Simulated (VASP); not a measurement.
# CaF2: lattice, stiffness and zone-centre modes

What lattice, stiffness and vibrations does CaF2 have at one level of theory? The starting structure is a measured crystal structure from the Crystallography Open Database. All runs use LDA.

Method: Kohn-Sham DFT with plane waves and PAW; LDA, in VASP 6.6.1.

### Step 1. The starting structure

The structure is cubic, space group Fm-3m (No. 225). Conventional cell: a = 5.451 Å, b = 5.451 Å, c = 5.451 Å, α = 90.00°, β = 90.00°, γ = 90.00°. Ca has 8 F at 2.36 Å nearest. Nearest to F lie 4 Ca at 2.36 Å. Farther neighbours and most contacts between anions are not listed.

Structure file:

```cif
data_structure
_symmetry_space_group_name_H-M 'P 1'
_symmetry_Int_Tables_number 1
_cell_length_a 3.8544
_cell_length_b 3.8544
_cell_length_c 3.8544
_cell_angle_alpha 60.000
_cell_angle_beta 60.000
_cell_angle_gamma 60.000
_cell_volume 40.49
loop_
_atom_site_label
_atom_site_type_symbol
_atom_site_fract_x
_atom_site_fract_y
_atom_site_fract_z
_atom_site_occupancy
Ca1 Ca 0.50000 0.50000 0.50000 1
F2 F 0.75000 0.75000 0.75000 1
F3 F 0.25000 0.25000 0.25000 1
```

### Step 2. Relaxation

This run starts from the cell of an earlier relaxation, which isn't shown; the restart sets up the plane waves anew.

INCAR

```
SYSTEM = CaF2
PREC = Accurate
ENCUT = 560
EDIFF = 1E-07
NELM = 100
ISMEAR = 0
SIGMA = 0.03
LREAL = .FALSE.
ALGO = Normal
GGA = CA
NBANDS = 18
LORBIT = 11
LWAVE = .FALSE.
LCHARG = .FALSE.
KPAR = 4
IBRION = 2
NSW = 50
ISIF = 3
EDIFFG = -0.002
```

POSCAR

```
CaF2
1.0
    0.0000000000      2.6683636113      2.6683636113
    2.6683636113      0.0000000000      2.6683636113
    2.6683636113      2.6683636113      0.0000000000
Ca F
1 2
Direct
    0.5000000000      0.5000000000      0.5000000000
    0.7500000000      0.7500000000      0.7500000000
    0.2500000000      0.2500000000      0.2500000000
```

KPOINTS

```
Automatic mesh
0
Gamma
8 8 8
0 0 0
```

PAW data sets: Ca_sv and F (LDA family, release 64).

Run with:

```console
$ mpirun -np 4 vasp_std
```

What it wrote:

```text
[banner, memory and clock lines left out]
running    4 mpi-ranks, on    1 nodes
 distrk:  each k-point on    1 cores,    4 groups
 distr:  one band on    1 cores,    1 groups

 POSCAR found type information on POSCAR CaF
 POSCAR found :  2 types and       3 ions
 LDA part: xc-table for (Slater(with rela. corr.)+CA(PZ))
 , standard interpolation
 POSCAR, INCAR and KPOINTS ok, starting setup
 FFT: planning ... GRIDC
 FFT: planning ... GRID_SOFT
 FFT: planning ... GRID
 WAVECAR not read
 entering main loop
       N       E                     dE             d eps       ncg     rms          rms(c)
DAV:   1     0.222063263127E+03    0.22206E+03   -0.14417E+04  1044   0.144E+03
DAV:   2    -0.779376586922E+01   -0.22986E+03   -0.22470E+03  1260   0.381E+02
DAV:   3    -0.198553208418E+02   -0.12062E+02   -0.12025E+02  1442   0.898E+01
DAV:   4    -0.202839097906E+02   -0.42859E+00   -0.42836E+00  1530   0.103E+01
DAV:   5    -0.202878148485E+02   -0.39051E-02   -0.39049E-02  1322   0.967E-01    0.770E+00
DAV:   6    -0.190706955416E+02    0.12171E+01   -0.53185E+00  1064   0.165E+01    0.303E+00
DAV:   7    -0.190284975666E+02    0.42198E-01   -0.15665E-01  1214   0.374E+00    0.165E+00
DAV:   8    -0.190082128509E+02    0.20285E-01   -0.31497E-02  1290   0.197E+00    0.169E-01
DAV:   9    -0.190086412328E+02   -0.42838E-03   -0.42162E-03  1438   0.502E-01    0.112E-01
DAV:  10    -0.190087833848E+02   -0.14215E-03   -0.41704E-04  1174   0.173E-01    0.200E-02
DAV:  11    -0.190087891417E+02   -0.57569E-05   -0.23760E-05  1220   0.502E-02    0.966E-03
DAV:  12    -0.190087883183E+02    0.82340E-06   -0.89229E-06  1642   0.282E-02    0.312E-03
DAV:  13    -0.190087884070E+02   -0.88756E-07   -0.10839E-06  1156   0.108E-02    0.196E-03
DAV:  14    -0.190087883469E+02    0.60144E-07   -0.31280E-07  1052   0.416E-03
   1 F= -.19008788E+02 E0= -.19008788E+02  d E =-.190088E+02
 curvature:   0.00 expect dE= 0.000E+00 dE for cont linesearch  0.000E+00
 trial: gam= 0.00000 g(F)=  0.253E-48 g(S)=  0.279E-07 ort = 0.000E+00 (trialstep = 0.100E+01)
 search vector abs. value=  0.280E-07
 reached required accuracy - stopping structural energy minimisation
```

It took 11 s on 4 MPI ranks of AMD EPYC 7R43, shared host; peak memory 0.49 GiB.

The logs omit lines about the potential files and the build; timing stands in the text.

Parts of OUTCAR (step 2):

```text
ion  position               nearest neighbor table
   1  0.500  0.500  0.500-   3 2.31   3 2.31   3 2.31   2 2.31   3 2.31   2 2.31   2 2.31   2 2.31

  LATTYP: Found a face centered cubic cell.
 ALAT       =     5.3367272226

 Subroutine GETGRP returns: Found 48 space group operations
 (whereof 48 operations were pure point group operations)

The static configuration has the point symmetry O_h .

 Found     29 irreducible k-points:

   k-points           NKPTS =     29   k-points in BZ     NKDIM =     29   number of bands    NBANDS=     18

   dimension x,y,z NGX =    30 NGY =   30 NGZ =   30
   dimension x,y,z NGXF=    60 NGYF=   60 NGZF=   60

   ENCUT  =  560.0 eV  41.16 Ry    6.42 a.u.   7.28  7.28  7.28*2*pi/ulx,y,z

   NELECT =      24.0000    total number of electrons

 k-points in reciprocal lattice and weights: Automatic mesh
   0.00000000  0.00000000  0.00000000       0.002
   0.12500000  0.00000000  0.00000000       0.016
   0.25000000  0.00000000  0.00000000       0.016
   0.37500000  0.00000000  0.00000000       0.016
   0.50000000  0.00000000  0.00000000       0.008
   0.12500000  0.12500000  0.00000000       0.012
   0.25000000  0.12500000  0.00000000       0.047
   0.37500000  0.12500000  0.00000000       0.047
   0.50000000  0.12500000  0.00000000       0.047
[...]
-0.37500000  0.50000000  0.12500000       0.023
  -0.25000000  0.50000000  0.25000000       0.012

 average (electrostatic) potential at core
       1 -44.9562       2 -76.5044       3 -76.5044

 E-fermi :  -0.7273

 k-point     1 :       0.0000    0.0000    0.0000
  band No.  band energies     occupation
    ...
      8      -3.3702      2.00000
      9      -3.3702      2.00000
     10      -1.2369      2.00000
     11      -1.2369      2.00000
     12      -1.2369      2.00000
     13       6.3533      0.00000
     14       8.3191      0.00000
     15       8.3191      0.00000
     16      10.7856      0.00000
     17      10.7856      0.00000
    ...

 k-point     2 :       0.1250    0.0000    0.0000
  band No.  band energies     occupation
    ...
      8      -3.2888      2.00000
      9      -3.2134      2.00000
     10      -1.4419      2.00000
     11      -1.3181      2.00000
     12      -1.3181      2.00000
     13       6.7718      0.00000
     14       8.3607      0.00000
     15       8.3607      0.00000
     16      10.6139      0.00000
     17      10.7356      0.00000
    ...

 k-point     3 :       0.2500    0.0000    0.0000
  band No.  band energies     occupation
    ...
      8      -3.0779      2.00000
      9      -2.8432      2.00000
     10      -1.8677      2.00000
     11      -1.5206      2.00000
     12      -1.5206      2.00000
     13       7.6952      0.00000
     14       8.4573      0.00000
     15       8.4573      0.00000
     16      10.3319      0.00000
     17      10.6162      0.00000
    ...

  Total        0.0007606      0.0007606      0.0007606      0.0000000      0.0000000      0.0000000
  in kB        0.0320720      0.0320720      0.0320720      0.0000000      0.0000000      0.0000000
  external PRESSURE =       0.0320720 kB  Pullay stress =       0.0000000 kB

  energy-cutoff  :      560.00
  volume of cell :       38.00
      direct lattice vectors                 reciprocal lattice vectors
     0.000000000  2.668363611  2.668363611    -0.187380759  0.187380759  0.187380759
     2.668363611  0.000000000  2.668363611     0.187380759 -0.187380759  0.187380759
     2.668363611  2.668363611  0.000000000     0.187380759  0.187380759 -0.187380759

 POSITION                                       TOTAL-FORCE (eV/Angst)
 -----------------------------------------------------------------------------------
      2.66836      2.66836      2.66836         0.000000      0.000000     -0.000000
      4.00255      4.00255      4.00255        -0.000000     -0.000000      0.000000
      1.33418      1.33418      1.33418         0.000000     -0.000000     -0.000000
 -----------------------------------------------------------------------------------
    total drift:                                0.000000     -0.000000      0.000000

  FREE ENERGIE OF THE ION-ELECTRON SYSTEM (eV)
  ---------------------------------------------------
  free  energy   TOTEN  =       -19.0087883469 eV

  energy  without entropy=      -19.0087883469  energy(sigma->0) =      -19.00878835

 reached required accuracy - stopping structural energy minimisation

 total charge
# of ion       s       p       d       tot
------------------------------------------
    1        2.026   5.873   0.258   8.158
    2        1.723   4.377   0.000   6.099
    3        1.723   4.377   0.000   6.099
--------------------------------------------------
tot          5.471  14.627   0.258  20.357

[... 3 further parts left out ...]
```

The run keeps the 48 symmetry operations of its start, so it cannot find a distortion of lower symmetry.

The relaxed cell holds 12.666 Å³ an atom, with a = 5.337 Å (-2.1 % against the database cell). Pressures at 0.985 and 1.015 times this volume, from two more relaxations that aren't shown, give a bulk modulus of 102.7 GPa.

### Step 3. Elastic constants

INCAR

```
SYSTEM = CaF2
PREC = Accurate
ENCUT = 800
EDIFF = 1E-08
NELM = 100
ISMEAR = 0
SIGMA = 0.03
LREAL = .FALSE.
ALGO = Normal
GGA = CA
NBANDS = 18
LORBIT = 11
LWAVE = .FALSE.
LCHARG = .FALSE.
KPAR = 4
IBRION = 6
NFREE = 2
POTIM = 0.015
ISIF = 3
NSW = 1
```

POSCAR is that of step 2.

KPOINTS is that of step 2.

Run with:

```console
$ mpirun -np 4 vasp_std
```

What it wrote:

```text
[... set-up lines as in an earlier step ...]
 entering main loop
       N       E                     dE             d eps       ncg     rms          rms(c)
DAV:   1     0.275449260538E+03    0.27545E+03   -0.17246E+04  1044   0.188E+03
DAV:   2    -0.396031551805E+01   -0.27941E+03   -0.27215E+03  1276   0.441E+02
DAV:   3    -0.193144495623E+02   -0.15354E+02   -0.15296E+02  1232   0.108E+02
DAV:   4    -0.202882252044E+02   -0.97378E+00   -0.97288E+00  1738   0.156E+01
[...]
DAV:  13    -0.190197188197E+02   -0.11463E-06   -0.13098E-06  1148   0.113E-02    0.226E-03
DAV:  14    -0.190197187399E+02    0.79876E-07   -0.42072E-07  1134   0.478E-03    0.272E-04
DAV:  15    -0.190197187399E+02   -0.35470E-10   -0.44134E-09   684   0.770E-04
   1 F= -.19019719E+02 E0= -.19019719E+02  d E =-.295725E-32
[... from here on, the cycles between the ionic steps are left out ...]
   2 F= -.19015068E+02 E0= -.19015068E+02  d E =-.410773E-21
   3 F= -.19014336E+02 E0= -.19014336E+02  d E =-.822037E-15
   4 F= -.19015068E+02 E0= -.19015068E+02  d E =-.405432E-21
   5 F= -.19014336E+02 E0= -.19014336E+02  d E =-.817585E-15
   6 F= -.19015068E+02 E0= -.19015068E+02  d E =-.404904E-21
   7 F= -.19014336E+02 E0= -.19014336E+02  d E =-.825145E-15
   8 F= -.19018296E+02 E0= -.19018296E+02  d E =-.208147E-32
   9 F= -.19018296E+02 E0= -.19018296E+02  d E =-.207854E-32
  10 F= -.19018296E+02 E0= -.19018296E+02  d E =-.208506E-32
  11 F= -.19018296E+02 E0= -.19018296E+02  d E =-.207917E-32
  12 F= -.19018296E+02 E0= -.19018296E+02  d E =-.208697E-32
  13 F= -.19018296E+02 E0= -.19018296E+02  d E =-.207822E-32
  14 F= -.19019079E+02 E0= -.19019079E+02  d E =-.299352E-32
  15 F= -.19019079E+02 E0= -.19019079E+02  d E =-.298003E-32
  16 F= -.19019108E+02 E0= -.19019108E+02  d E =-.330627E-32
  17 F= -.19019108E+02 E0= -.19019108E+02  d E =-.328480E-32
 Finite differences progress:
  Degree of freedom:   8/  8
  Displacement:        2/  2
  Total:              16/ 16
```

Elapsed: 9.7 min, on 4 MPI ranks; peak memory 1.6 GiB.

OUTCAR, selected parts (step 3):

```text
  Total        0.0199507      0.0188671      0.0188671      0.0000000      0.0535626      0.0000000
  in kB        0.8412105      0.7955190      0.7955190      0.0000000      2.2584346      0.0000000
  external PRESSURE =       0.8107495 kB  Pullay stress =       0.0000000 kB

 POSITION                                       TOTAL-FORCE (eV/Angst)
 -----------------------------------------------------------------------------------
      2.66836      2.66836      2.66836        -0.042556      0.000000      0.000000
      3.98755      4.00255      4.00255         0.081425     -0.000000     -0.000000
      1.33418      1.33418      1.33418        -0.038868      0.000000      0.000000
 -----------------------------------------------------------------------------------
    total drift:                               -0.000251      0.000000      0.000000

  FREE ENERGIE OF THE ION-ELECTRON SYSTEM (eV)
  ---------------------------------------------------
  free  energy   TOTEN  =       -19.0191075374 eV

  energy  without entropy=      -19.0191075374  energy(sigma->0) =      -19.01910754

[... 1 part as in an earlier step ...]

[... 2 further parts left out ...]
[key lines of the parts left out:]
E-fermi :  -0.7291
```

The last energy, forces and stress in OUTCAR belong to the last displaced cell, not to that of POSCAR.

The elastic tensor has C11 = 187.9, C12 = 61.2, C44 = 40.1 GPa; its Hill averages are a bulk modulus of 103.5 and a shear modulus of 48.2 GPa.

### Step 4. Modes of the relaxed cell

INCAR

```
SYSTEM = CaF2
PREC = Accurate
ENCUT = 560
EDIFF = 1E-08
NELM = 100
ISMEAR = 0
SIGMA = 0.03
LREAL = .FALSE.
ALGO = Normal
GGA = CA
NBANDS = 18
LORBIT = 11
LWAVE = .FALSE.
LCHARG = .FALSE.
KPAR = 4
IBRION = 8
LEPSILON = .TRUE.
LPEAD = .TRUE.
ISIF = 2
```

POSCAR is that of step 3.

KPOINTS

```
Automatic mesh
0
Gamma
14 14 14
0 0 0
```

Run with:

```console
$ mpirun -np 4 vasp_std
```

What it wrote:

```text
[... set-up lines as in an earlier step ...]
 entering main loop
       N       E                     dE             d eps       ncg     rms          rms(c)
DAV:   1     0.228002703422E+03    0.22800E+03   -0.14410E+04  3744   0.145E+03
DAV:   2    -0.715764094741E+01   -0.23516E+03   -0.22873E+03  4524   0.384E+02
DAV:   3    -0.198186100359E+02   -0.12661E+02   -0.12623E+02  5022   0.920E+01
DAV:   4    -0.202843522633E+02   -0.46574E+00   -0.46536E+00  5844   0.108E+01
[...]
DAV:  13    -0.190088402469E+02   -0.11142E-06   -0.12755E-06  4102   0.110E-02    0.229E-03
DAV:  14    -0.190088401639E+02    0.82988E-07   -0.45319E-07  4148   0.492E-03    0.274E-04
DAV:  15    -0.190088401644E+02   -0.54843E-09   -0.50750E-09  2506   0.812E-04
   1 F= -.19008840E+02 E0= -.19008840E+02  d E =-.101250E-35
 Linear response reoptimize wavefunctions to high precision
DAV:   1    -0.190088401643E+02    0.12369E-09   -0.15923E-09  3306   0.381E-04
DAV:   2    -0.190088401643E+02   -0.17280E-10   -0.34282E-10  1962   0.132E-04
 Linear response to external field (no local field effect), progress :
[...]
RMM:  25    -0.404620202280E+00   -0.91304E-10   -0.75737E-08 17044   0.904E-05    0.589E-06
 first order change of Fermi-energy  -0.86022E-05
 force on displaced ion       1 direction 1 :  -5.707   0.000   0.000
 Born effective charge ion    1 direction 1 :   2.376   0.000   0.000
 Linear response progress:
  Degree of freedom:   2/  2
       N       E                     dE             d eps       ncg     rms          rms(c)
RMM:   1    -0.536085142951E+00   -0.53609E+00    0.48483E-01 30908   0.449E+00
RMM:   2    -0.522602402114E+00    0.13483E-01   -0.14759E-02 25689   0.942E-01    0.892E-02
RMM:   3    -0.523901404853E+00   -0.12990E-02   -0.13980E-03 31538   0.206E-01    0.462E-02
RMM:   4    -0.525555042584E+00   -0.16536E-02   -0.60910E-04 30931   0.132E-01    0.100E-02
[...]
RMM:  14    -0.525659823195E+00   -0.25300E-07    0.10186E-08 40889   0.375E-05    0.437E-06
RMM:  15    -0.525659849284E+00   -0.26089E-07    0.96711E-09 40402   0.194E-05    0.160E-06
RMM:  16    -0.525659849094E+00    0.18984E-09    0.13825E-08 39502   0.104E-05    0.135E-06
 first order change of Fermi-energy   0.22724E-04
 force on displaced ion       2 direction 1 :  -5.417  -0.000  -0.000
 Born effective charge ion    2 direction 1 :  -1.188   0.000   0.000
 Born effective charges drift removed
 Linear response finished
```

Run time: 18 min. Hardware: 4 MPI ranks; peak memory 3.6 GiB.

OUTCAR, selected parts (step 4):

```text
  Total        0.0002294      0.0002294      0.0002294     -0.0000000      0.0000000      0.0000000
  in kB        0.0096742      0.0096742      0.0096742     -0.0000000      0.0000000      0.0000000
  external PRESSURE =       0.0096742 kB  Pullay stress =       0.0000000 kB

 POSITION                                       TOTAL-FORCE (eV/Angst)
 -----------------------------------------------------------------------------------
      2.66836      2.66836      2.66836         0.000000     -0.000000     -0.000000
      4.00255      4.00255      4.00255         0.000000      0.000000     -0.000000
      1.33418      1.33418      1.33418        -0.000000     -0.000000      0.000000
 -----------------------------------------------------------------------------------
    total drift:                                0.000000     -0.000000      0.000000

 MACROSCOPIC STATIC DIELECTRIC TENSOR (including local field effects in DFT)
 ------------------------------------------------------
           2.358885    -0.000000     0.000000
           0.000000     2.358885     0.000000
          -0.000000     0.000000     2.358885
 ------------------------------------------------------

 MACROSCOPIC STATIC DIELECTRIC TENSOR IONIC CONTRIBUTION
 ------------------------------------------------------
           4.720937    -0.000000     0.000000
          -0.000000     4.720937    -0.000000
           0.000000    -0.000000     4.720937
 ------------------------------------------------------

[... 1 part as in an earlier step ...]

[... 1 further part left out ...]
```

The zone-centre modes at 12.666 Å³ an atom are T2g 338.3, T1u 281.7 cm⁻¹.

[end of part 1 of 2]

[Lines on the potential files, build, host, timing and source positions are cut from VASP's logs without a mark.]

[Logs are printed without paths, hosts, clocks, repeated set-up lines and the standing remarks that a program may print on its own settings, such as how far it seeks lower states.]

[Hosts, paths, dates, database ids (printed as entryN), source tags and the programs' standing remarks are cut or masked in the printed files.]
